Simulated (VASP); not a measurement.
# BiAu2 (Fd-3m) in VASP: further runs, part 2 of 2

VASP 6.6.1.

## (3) Single point, r2SCAN

This run uses another cell than the first one, of 22.41 Å³/atom.

Contents of POSCAR:

```
BiAu2
1.0
    0.0000000000      4.0660360700      4.0660360700
    4.0660360700      0.0000000000      4.0660360700
    4.0660360700      4.0660360700      0.0000000000
Bi Au
2 4
Direct
    0.0000000000      0.0000000000      0.0000000000
    0.2500000000      0.2500000000      0.2500000000
    0.6250000000      0.6250000000      0.6250000000
    0.1250000000      0.6250000000      0.6250000000
    0.6250000000      0.6250000000      0.1250000000
    0.6250000000      0.1250000000      0.6250000000
```

Contents of INCAR.step1:

```
SYSTEM = BiAu2
PREC = Accurate ; ENCUT = 520
ISMEAR = -1 ; SIGMA = 0.1
LREAL = .False. ; LASPH = .True.
NELM = 80 ; NBANDS = 46
GGA = PE ; ALGO = Normal
EDIFF = 1E-4 ; LWAVE = .True.
LCHARG = .False.
```

Contents of INCAR.step2:

```
SYSTEM = BiAu2
PREC = Accurate ; ENCUT = 520
EDIFF = 1E-7 ; ISMEAR = -1
SIGMA = 0.1 ; LREAL = .False.
LASPH = .True. ; NELM = 80
ALGO = Normal ; ISIF = 2
LWAVE = .False. ; LCHARG = .False.
METAGGA = R2SCAN ; LMIXTAU = .True.
NBANDS = 46 ; ISTART = 1
```

Contents of KPOINTS:

```
regular mesh
0
Gamma
  7 7 7
  0 0 0
```

Potentials or basis: VASP PAW PBE potentials, release 64 (Bi_d, Au).

Launch:

```bash
$ cat potpaw_PBE.64/Bi_d/POTCAR potpaw_PBE.64/Au/POTCAR > POTCAR
$ cp INCAR.step1 INCAR
$ mpirun -np 1 vasp_std > vasp.out
$ cp INCAR.step2 INCAR
$ mpirun -np 1 vasp_std > vasp.out
```

OUTCAR:

```text
SYSTEM = BiAu2
   PREC = Accurate
   ENCUT = 520
   EDIFF = 1E-7
   ISMEAR = -1
   LREAL = .False.
   LASPH = .True.
   NELM = 80
   ISIF = 2
   METAGGA = R2SCAN
   ISTART = 1

 ion  position               nearest neighbor table
   1  0.000  0.000  0.000-   3 3.37   5 3.37   6 3.37   3 3.37   4 3.37   5 3.37   3 3.37   4 3.37
                             6 3.37   5 3.37   4 3.37   6 3.37   2 3.52   2 3.52   2 3.52   2 3.52
   2  0.250  0.250  0.250-   3 3.37   4 3.37   6 3.37   3 3.37   4 3.37   5 3.37   3 3.37   5 3.37
                             6 3.37   5 3.37   6 3.37   4 3.37   1 3.52   1 3.52   1 3.52   1 3.52
[... 1189 lines left out ...]
  -------------------------------------------------------------------------------------
  Total       -3.2247736     -3.2247736     -3.2247736      0.0000000      0.0000000      0.0000000
  in kB      -38.4296239    -38.4296239    -38.4296239      0.0000000      0.0000000      0.0000000
  external PRESSURE =     -38.4296239 kB  Pullay stress =       0.0000000 kB

 VOLUME and BASIS-vectors are now :
 -----------------------------------------------------------------------------
  energy-cutoff  :      520.00
  volume of cell :      134.44
      direct lattice vectors                 reciprocal lattice vectors
     0.000000000  4.066036070  4.066036070    -0.122969888  0.122969888  0.122969888
     4.066036070  0.000000000  4.066036070     0.122969888 -0.122969888  0.122969888
     4.066036070  4.066036070  0.000000000     0.122969888  0.122969888 -0.122969888

 POSITION                                       TOTAL-FORCE (eV/Angst)
 -----------------------------------------------------------------------------------
      0.00000      0.00000      0.00000        -0.000000     -0.000000     -0.000000
      2.03302      2.03302      2.03302         0.000000      0.000000      0.000000
      5.08255      5.08255      5.08255         0.000000     -0.000000     -0.000000
      5.08255      3.04953      3.04953         0.000000     -0.000000     -0.000000
      3.04953      3.04953      5.08255         0.000000     -0.000000     -0.000000
      3.04953      5.08255      3.04953         0.000000     -0.000000     -0.000000
 -----------------------------------------------------------------------------------
    total drift:                                0.000000      0.000000     -0.000000

  FREE ENERGIE OF THE ION-ELECTRON SYSTEM (eV)
  ---------------------------------------------------
  free  energy   TOTEN  =      -319.2638400553 eV

  energy  without entropy=     -319.2169461266  energy(sigma->0) =     -319.24039309
```

OUTCAR.step1:

```text
SYSTEM = BiAu2
   PREC = Accurate
   ENCUT = 520
   ISMEAR = -1
   LREAL = .False.
   LASPH = .True.
[... 1217 lines left out ...]
      5.08255      3.04953      3.04953        -0.000000      0.000000      0.000000
      3.04953      3.04953      5.08255        -0.000000      0.000000      0.000000
      3.04953      5.08255      3.04953        -0.000000      0.000000      0.000000
 -----------------------------------------------------------------------------------
    total drift:                                0.000000      0.000000     -0.000000

  FREE ENERGIE OF THE ION-ELECTRON SYSTEM (eV)
  ---------------------------------------------------
  free  energy   TOTEN  =       -21.0125506148 eV

  energy  without entropy=      -20.9622144889  energy(sigma->0) =      -20.98738255
```

OSZICAR.step1:

```text
N       E                     dE             d eps       ncg     rms          rms(c)
DAV:   1     0.785708391079E+03    0.78571E+03   -0.36356E+04  1840   0.183E+03
DAV:   2     0.653680771048E+02   -0.72034E+03   -0.69568E+03  1860   0.505E+02
DAV:   3    -0.181266553201E+02   -0.83495E+02   -0.79699E+02  2026   0.165E+02
DAV:   4    -0.219792797084E+02   -0.38526E+01   -0.38004E+01  2104   0.359E+01
DAV:   5    -0.221336986901E+02   -0.15442E+00   -0.15437E+00  2510   0.757E+00    0.124E+01
DAV:   6    -0.211013756377E+02    0.10323E+01   -0.36354E+00  1972   0.105E+01    0.898E+00
DAV:   7    -0.210290361499E+02    0.72339E-01   -0.16869E-01  2014   0.226E+00    0.487E+00
DAV:   8    -0.210144489795E+02    0.14587E-01   -0.72534E-02  2056   0.136E+00    0.482E-01
DAV:   9    -0.210126544696E+02    0.17945E-02   -0.12146E-02  2142   0.770E-01    0.770E-02
DAV:  10    -0.210125411743E+02    0.11330E-03   -0.94962E-04  1878   0.210E-01    0.249E-02
DAV:  11    -0.210125506148E+02   -0.94405E-05   -0.74814E-05  1170   0.543E-02
   1 F= -.21012551E+02 E0= -.20987383E+02  d E =-.503361E-01
```

Run time: 10 min. Hardware: 1 thread of Intel Xeon Platinum 8559C (Emerald Rapids), shared host; peak memory 0.41 GiB.

Results:

- Free energy: -319.2638 eV
- Pressure: -3.8 GPa
- Band gap on the k mesh: zero (bands 37 and 38 overlap by 1.31 eV)

Levels at points of the mesh, in eV from the Fermi level:
| k point | band 34 | band 35 | band 36 | band 37 | band 38 | band 39 | band 40 | band 41 |
| --- | --- | --- | --- | --- | --- | --- | --- | --- |
| (0.00, 0.00, 0.00) | -1.69 | -1.69 | -1.69 | -0.07 | -0.07 | -0.07 | 0.46 | 2.59 |

Caveat: the cell stands under tension; the PAW data sets were made with another functional, which shifts forces and pressure a little; spin-orbit coupling is left out, which moves the levels of the heavy elements.

## (4) Single point, r2SCAN

This run uses another cell than the first one, of 22.84 Å³/atom.

POSCAR, as its differences from that of step 3:

```diff
@@ -2,5 +2,5 @@
 1.0
-    0.0000000000      4.0660360700      4.0660360700
-    4.0660360700      0.0000000000      4.0660360700
-    4.0660360700      4.0660360700      0.0000000000
+    0.0000000000      4.0919350900      4.0919350900
+    4.0919350900      0.0000000000      4.0919350900
+    4.0919350900      4.0919350900      0.0000000000
 Bi Au
```

Contents of INCAR.step1:

```
SYSTEM = BiAu2
ALGO = Normal ; EDIFF = 1E-4
ENCUT = 520 ; GGA = PE
ISMEAR = -1 ; LASPH = .TRUE.
LCHARG = .FALSE. ; LREAL = .FALSE.
LWAVE = .TRUE. ; NBANDS = 46
NELM = 100 ; PREC = Accurate
SIGMA = 0.1
```

Contents of INCAR.step2:

```
SYSTEM = BiAu2
ALGO = Normal ; EDIFF = 1E-6
ENCUT = 520 ; ISIF = 2
ISMEAR = -1 ; ISTART = 1
LASPH = .TRUE. ; LCHARG = .FALSE.
LMIXTAU = .TRUE. ; LREAL = .FALSE.
LWAVE = .FALSE. ; METAGGA = R2SCAN
NBANDS = 46 ; NELM = 100
PREC = Accurate ; SIGMA = 0.1
```

Contents of KPOINTS:

```
k-points
0
G
  7 7 7
  0 0 0
```

Launch:

```bash
$ cat potpaw_PBE.64/Bi_d/POTCAR potpaw_PBE.64/Au/POTCAR > POTCAR
$ cp INCAR.step1 INCAR
$ mpirun -np 1 vasp_std > vasp.out
$ cp INCAR.step2 INCAR
$ mpirun -np 1 vasp_std > vasp.out
```

Run time: 8.3 min. Hardware: 1 thread of Intel Xeon Platinum 8559C (Emerald Rapids), shared host; peak memory 0.4 GiB.

Results (log left out):

```
Free energy            : -319.1900 eV
Pressure               : -5.5 GPa
Band gap on the k mesh : zero (bands 37 and 38 overlap by 1.27 eV)
```

Levels at points of the mesh, in eV from the Fermi level:
| k point | band 33 | band 34 | band 35 | band 36 | band 37 | band 38 | band 39 | band 40 | band 41 | band 42 |
| --- | --- | --- | --- | --- | --- | --- | --- | --- | --- | --- |
| (0.00, 0.00, 0.00) | -1.79 | -1.62 | -1.62 | -1.62 | -0.09 | -0.09 | -0.09 | 0.51 | 2.63 | 2.63 |

Caveat: the cell stands under tension; the PAW data sets were made with another functional, which shifts forces and pressure a little; spin-orbit coupling is left out, which moves the levels of the heavy elements.

## (5) Overview

| cell | gap on the mesh (eV) | pressure (GPa) |
| --- | --- | --- |
| a = 5.713 Å, angles 60.0°, 6 atoms | none | -2.0 |
| a = 5.750 Å, angles 60.0°, 6 atoms | none | -3.8 |
| a = 5.787 Å, angles 60.0°, 6 atoms | none | -5.5 |

Alike in all rows: task single point; level r2SCAN; potentials or basis VASP PAW PBE potentials, release 64 (Bi_d, Au); no spin polarisation; k mesh 7 × 7 × 7; cutoff (eV) 520; smearing fermi-dirac 0.1 eV.

Caveats: the PAW data sets were made with another functional, which shifts forces and pressure a little; spin-orbit coupling is left out, which moves the levels of the heavy elements; the cell stands under tension (at least some runs).

Absolute energies hang on the potentials; compare differences alone.
